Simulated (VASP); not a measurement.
# Cu3Pd (Pm-3m) in VASP: further runs

Cu3Pd is run at these levels: r2SCAN; tasks: single point.

All numbers are computed with VASP 6.6.1; they aren't measurements. Logs are shortened: lines on timing, memory, paths and dates and some standing lists are left out, and cuts for length are marked.

## (1) The cell of the first run

The structure is cubic, space group Pm-3m (No. 221). Conventional cell: a = 3.601 Å, b = 3.601 Å, c = 3.601 Å, α = 90.00°, β = 90.00°, γ = 90.00°. Within 3.4 Å of Cu (site symmetry 4/mmm) lie 8 Cu at 2.55 Å and 4 Pd at 2.55 Å. Within 3.4 Å of Pd (site symmetry m-3m) lie 12 Cu at 2.55 Å.

## (2) Single point, r2SCAN

POSCAR reads:

```
Cu3Pd
1.0
    3.6007381700      0.0000000000      0.0000000000
    0.0000000000      3.6007381700      0.0000000000
    0.0000000000      0.0000000000      3.6007381700
Cu Pd
3 1
Direct
    0.0000000000      0.5000000000      0.5000000000
    0.5000000000      0.0000000000      0.5000000000
    0.5000000000      0.5000000000      0.0000000000
    0.0000000000      0.0000000000      0.0000000000
```

INCAR.step1 reads:

```
PREC = Accurate ; ENCUT = 520
ISMEAR = -1 ; SIGMA = 0.1
LREAL = False ; LASPH = True
NELM = 80 ; NBANDS = 30
GGA = PE ; ALGO = Normal
EDIFF = 1E-4 ; LWAVE = True
LCHARG = False
```

INCAR.step2 reads:

```
PREC = Accurate ; ENCUT = 520
EDIFF = 1E-6 ; ISMEAR = -1
SIGMA = 0.1 ; LREAL = False
LASPH = True ; NELM = 80
ALGO = Normal ; ISIF = 2
LWAVE = False ; LCHARG = True
METAGGA = R2SCAN ; LMIXTAU = True
LELF = True ; LVHAR = True
NBANDS = 30 ; ISTART = 1
```

KPOINTS reads:

```
regular mesh
0
Gamma
  9 9 9
```

Potentials or basis: VASP PAW PBE potentials, release 64 (Cu, Pd).

On the command line:

```
cat potpaw_PBE.64/Cu/POTCAR potpaw_PBE.64/Pd/POTCAR > POTCAR
cp INCAR.step1 INCAR
mpirun -np 1 vasp_std > vasp.out
cp INCAR.step2 INCAR
mpirun -np 1 vasp_std > vasp.out
```

OUTCAR:

```text
PREC = Accurate
   ENCUT = 520
   EDIFF = 1E-6
   ISMEAR = -1
   LREAL = False
   LASPH = True
   NELM = 80
   ISIF = 2
   METAGGA = R2SCAN
   ISTART = 1

 ion  position               nearest neighbor table
   1  0.000  0.500  0.500-   2 2.55   3 2.55   4 2.55   3 2.55   4 2.55   2 2.55   4 2.55   4 2.55
                             2 2.55   3 2.55   3 2.55   2 2.55
   2  0.500  0.000  0.500-   1 2.55   3 2.55   4 2.55   3 2.55   4 2.55   1 2.55   3 2.55   3 2.55
                             1 2.55   4 2.55   4 2.55   1 2.55
   3  0.500  0.500  0.000-   1 2.55   2 2.55   4 2.55   1 2.55   2 2.55   2 2.55   4 2.55   2 2.55
                             1 2.55   4 2.55   1 2.55   4 2.55
   4  0.000  0.000  0.000-   1 2.55   2 2.55   3 2.55   1 2.55   2 2.55   1 2.55   3 2.55   1 2.55
                             2 2.55   3 2.55   2 2.55   3 2.55

  LATTYP: Found a simple cubic cell.
 ALAT       =     3.6007381700

  Lattice vectors:

 A1 = (   3.6007381700,   0.0000000000,   0.0000000000)
 A2 = (   0.0000000000,   3.6007381700,   0.0000000000)
 A3 = (   0.0000000000,   0.0000000000,   3.6007381700)

Analysis of symmetry for initial positions (statically):
=====================================================================
 Subroutine PRICEL returns:
 Original cell was already a primitive cell.

 Routine SETGRP: Setting up the symmetry group for a
 simple cubic supercell.

 Subroutine GETGRP returns: Found 48 space group operations
 (whereof 48 operations were pure point group operations)
 out of a pool of 48 trial point group operations.

The static configuration has the point symmetry O_h .

Analysis of symmetry for dynamics (positions and initial velocities):
=====================================================================
 Subroutine PRICEL returns:
 Original cell was already a primitive cell.

 Routine SETGRP: Setting up the symmetry group for a
 simple cubic supercell.

 Subroutine GETGRP returns: Found 48 space group operations
 (whereof 48 operations were pure point group operations)
 out of a pool of 48 trial point group operations.

The dynamic configuration has the point symmetry O_h .

 Subroutine INISYM returns: Found 48 space group operations
 (whereof 48 operations are pure point group operations),
 and found     1 'primitive' translations

----------------------------------------------------------------------------------------

                                     Primitive cell

  volume of cell :      46.6847

  direct lattice vectors                    reciprocal lattice vectors
     3.600738170  0.000000000  0.000000000     0.277720832  0.000000000  0.000000000
     0.000000000  3.600738170  0.000000000     0.000000000  0.277720832  0.000000000
     0.000000000  0.000000000  3.600738170     0.000000000  0.000000000  0.277720832

  length of vectors
     3.600738170  3.600738170  3.600738170     0.277720832  0.277720832  0.277720832

  position of ions in fractional coordinates (direct lattice)
     0.000000000  0.500000000  0.500000000
     0.500000000  0.000000000  0.500000000
     0.500000000  0.500000000  0.000000000
     0.000000000  0.000000000  0.000000000

  ion indices of the primitive-cell ions
   primitive index   ion index
                 1           1
                 2           2
                 3           3
                 4           4

----------------------------------------------------------------------------------------

 KPOINTS: regular mesh

Automatic generation of k-mesh.
 Grid dimensions read from file:
 generate k-points for:    9    9    9

 Generating k-lattice:

  Cartesian coordinates                     Fractional coordinates (reciprocal lattice)
     0.030857870  0.000000000  0.000000000     0.111111111  0.000000000  0.000000000
     0.000000000  0.030857870  0.000000000     0.000000000  0.111111111  0.000000000
     0.000000000  0.000000000  0.030857870     0.000000000  0.000000000  0.111111111

  Length of vectors
     0.030857870  0.030857870  0.030857870

  Shift w.r.t. Gamma in fractional coordinates (k-lattice)
     0.000000000  0.000000000  0.000000000

 Subroutine IBZKPT returns following result:
 ===========================================

 Found     35 irreducible k-points:

 Following reciprocal coordinates:
            Coordinates               Weight
  0.000000  0.000000  0.000000      1.000000
  0.111111  0.000000  0.000000      6.000000
  0.222222  0.000000  0.000000      6.000000
  0.333333  0.000000  0.000000      6.000000
  0.444444  0.000000  0.000000      6.000000
  0.111111  0.111111  0.000000     12.000000
[... 16 lines left out ...]
  0.333333  0.333333  0.111111     24.000000
  0.444444  0.333333  0.111111     48.000000
 [... further k-points ...]
   k-points           NKPTS =     35   k-points in BZ     NKDIM =     35   number of bands    NBANDS=     30
   number of dos      NEDOS =    301   number of ions     NIONS =      4
   total plane-waves  NPLWV =  21952
   dimension x,y,z NGX =    28 NGY =   28 NGZ =   28
   dimension x,y,z NGXF=    56 NGYF=   56 NGZF=   56
   ions per type =               3   1
   NGX,Y,Z   is equivalent  to a cutoff of  12.93, 12.93, 12.93 a.u.
   NGXF,Y,Z  is equivalent  to a cutoff of  25.86, 25.86, 25.86 a.u.
 SYSTEM =  unknown system
   PREC   = accura    normal or accurate (medium, high low for compatibility)
   ISTART =      1    job   : 0-new  1-cont  2-samecut
   ICHARG =      0    charge: 1-file 2-atom 10-const
   ISPIN  =      1    spin polarized calculation?
   LNONCOLLINEAR =      F non collinear calculations
   LSORBIT =      F    spin-orbit coupling
   LASPH  =      T    aspherical Exc in radial PAW
   ENCUT  =  520.0 eV  38.22 Ry    6.18 a.u.   6.69  6.69  6.69*2*pi/ulx,y,z
   NELM   =     80;   NELMIN=  2; NELMDL=  0     # of ELM steps
   EDIFF  = 0.1E-05   stopping-criterion for ELM
   LREAL  =      F    real-space projection
   EDIFFG = 0.1E-04   stopping-criterion for IOM
   NSW    =      0    number of steps for IOM
   IBRION =     -1    ionic relax: 0-MD 1-quasi-New 2-CG
   NFREE  =      0    steps in history (QN), initial steepest desc. (CG)
   ISIF   =      2    stress and relaxation
   ISYM   =      2    0-nonsym 1-usesym 2-fastsym
   POTIM  = 0.5000    time-step for ionic-motion
   TEBEG  =    0.0;   TEEND  =   0.0 temperature during run
   PSTRESS=    0.0 pullay stress
   NELECT =      43.0000    total number of electrons
   NUPDOWN=      -1.0000    fix difference up-down
   EMIN   =  10.00;   EMAX   =-10.00  energy-range for DOS
   EFERMI =   0.00;   METHOD = LEGACY
   ISMEAR =    -1;   SIGMA  =   0.10  broadening in eV -4-tet -1-fermi 0-gaus
   EFERMI_NEDOS =   21; number of points for ismear=-14 and -15
   IALGO  =     38    algorithm
   IMIX   =      4    mixing-type and parameters
     AMIX     =   0.40;   BMIX     =  1.00
     AMIX_MAG =   1.60;   BMIX_MAG =  1.00
  volume/ion in A,a.u.               =      11.67        78.76
  Fermi-wavevector in a.u.,A,eV,Ry     =   1.592842  3.010035 34.519974  2.537147
  Thomas-Fermi vector in A             =   2.691165
   LORBIT       =      0    0 simple, 1 ext, 2 COOP (PROOUT), +10 PAW based schemes
   METAGGA = R2SCAN    functional components
   LHFCALC =     F    Hartree Fock is set to
   AEXX    =    0.0000 exact exchange contribution
   IVDW    =     0    specifies the selected vdW correction
   LEPSILON=     F    determine dielectric tensor
   LRPA    =     F    only Hartree local field effects (RPA)
 non-spin polarized calculation
  energy-cutoff  :      520.00
  volume of cell :       46.68
 maximum number of plane-waves:      1274
 NGX is ok and might be reduce to    28
   NGX = 13   NGY = 13   NGZ = 13

 number of electron      42.9999909 magnetization

 Free energy of the ion-electron system (eV)
  ---------------------------------------------------
  ext. energy  EPLUGINS =         0.00000000
  ---------------------------------------------------
  free energy    TOTEN  =       -55.74781011 eV

  energy without entropy =      -55.70408351  energy(sigma->0) =      -55.72594681

 E-fermi :   8.9625     XC(G=0): -14.3381

 val. band max:        8.9058012054   @ k =   0.2222   0.0000   0.0000
 cond. band min:       8.9668082608   @ k =   0.4444   0.3333   0.3333
 fundamental gap:      0.0610070554
 Fermi energy:         8.9625195108

 k-point     1 :       0.0000    0.0000    0.0000
  band No.  band energies     occupation
      1      -0.4758      2.00000
      2       3.0787      2.00000
      3       3.0787      2.00000
      4       3.9200      2.00000
      5       3.9200      2.00000
      6       3.9200      2.00000
[... 22 lines left out ...]
     29      22.1773      0.00000
     30      22.1773      0.00000

 k-point     2 :       0.1111    0.0000    0.0000
  band No.  band energies     occupation
      1      -0.3113      2.00000
      2       3.1530      2.00000
      3       3.1570      2.00000
      4       3.9696      2.00000
      5       3.9787      2.00000
      6       3.9787      2.00000
[... 22 lines left out ...]
     29      21.9990      0.00000
     30      21.9990      0.00000

 k-point     3 :       0.2222    0.0000    0.0000
  band No.  band energies     occupation
      1       0.1715      2.00000
      2       3.3105      2.00000
      3       3.3717      2.00000
      4       4.1112      2.00000
      5       4.1539      2.00000
      6       4.1539      2.00000
[... 22 lines left out ...]
     29      21.1354      0.00000
     30      21.6058      0.00000

 k-point     4 :       0.3333    0.0000    0.0000
  band No.  band energies     occupation
      1       0.9338      2.00000
      2       3.3050      2.00000
      3       3.6534      2.00000
      4       4.3201      2.00000
      5       4.4392      2.00000
      6       4.4392      2.00000
[... 616 lines left out ...]
     29      22.3895      0.00000
     30      23.0194      0.00000

 k-point    23 :       0.3333    0.3333    0.1111
  band No.  band energies     occupation
      1       2.2053      2.00000
      2       3.8419      2.00000
      3       4.0186      2.00000
      4       4.5555      2.00000
      5       4.7721      2.00000
      6       4.7901      2.00000
[... 22 lines left out ...]
     29      23.4322      0.00000
     30      23.6249      0.00000

 k-point    24 :       0.4444    0.3333    0.1111
  band No.  band energies     occupation
      1       2.8547      2.00000
      2       3.6023      2.00000
      3       4.1286      2.00000
      4       4.5843      2.00000
      5       4.8626      2.00000
      6       5.0981      2.00000
[... 22 lines left out ...]
     29      22.2256      0.00000
     30      23.0065      0.00000

 [... further k-points ...]

------------------------ aborting loop because EDIFF is reached ----------------------------------------

  FORCE on cell =-STRESS in cart. coord.  units (eV):
  Direction    XX          YY          ZZ          XY          YZ          ZX
  --------------------------------------------------------------------------------------
  -------------------------------------------------------------------------------------
  Total        3.6910887      3.6910887      3.6910887      0.0000000      0.0000000      0.0000000
  in kB      126.6748623    126.6748623    126.6748623      0.0000000      0.0000000      0.0000000
  external PRESSURE =     126.6748623 kB  Pullay stress =       0.0000000 kB

 VOLUME and BASIS-vectors are now :
 -----------------------------------------------------------------------------
  energy-cutoff  :      520.00
  volume of cell :       46.68
      direct lattice vectors                 reciprocal lattice vectors
     3.600738170  0.000000000  0.000000000     0.277720832  0.000000000  0.000000000
     0.000000000  3.600738170  0.000000000     0.000000000  0.277720832  0.000000000
     0.000000000  0.000000000  3.600738170     0.000000000  0.000000000  0.277720832

 POSITION                                       TOTAL-FORCE (eV/Angst)
 -----------------------------------------------------------------------------------
      0.00000      1.80037      1.80037         0.000000      0.000000      0.000000
      1.80037      0.00000      1.80037         0.000000      0.000000      0.000000
      1.80037      1.80037      0.00000         0.000000      0.000000      0.000000
      0.00000      0.00000      0.00000         0.000000      0.000000      0.000000
 -----------------------------------------------------------------------------------
    total drift:                                0.000000      0.000000      0.000000

  FREE ENERGIE OF THE ION-ELECTRON SYSTEM (eV)
  ---------------------------------------------------
  free  energy   TOTEN  =       -55.7478101062 eV

  energy  without entropy=      -55.7040835064  energy(sigma->0) =      -55.72594681
```

Wall time 4.1 min (1 thread of Intel Xeon Platinum 8375C at 2.90GHz (Ice Lake), shared host); peak memory 0.19 GiB.

Results:

* Free energy: -55.7478 eV
* Pressure: 12.7 GPa
* Band gap on the k mesh: zero (an odd number of electrons rules out a gap without spin polarisation)

Levels at points of the mesh, in eV from the Fermi level:
| k point | band 19 | band 20 | band 21 | band 22 | band 23 | band 24 |
| --- | --- | --- | --- | --- | --- | --- |
| (0.00, 0.00, 0.00) | -0.48 | -0.48 | -0.48 | 2.20 | 2.20 | 2.20 |

Caveat: the cell stands under pressure; the PAW data sets were made with another functional, which shifts forces and pressure a little.

(Continued in part 2 of 3.)

The gap in the log of VASP goes by the Fermi energy; the results here count the filled bands.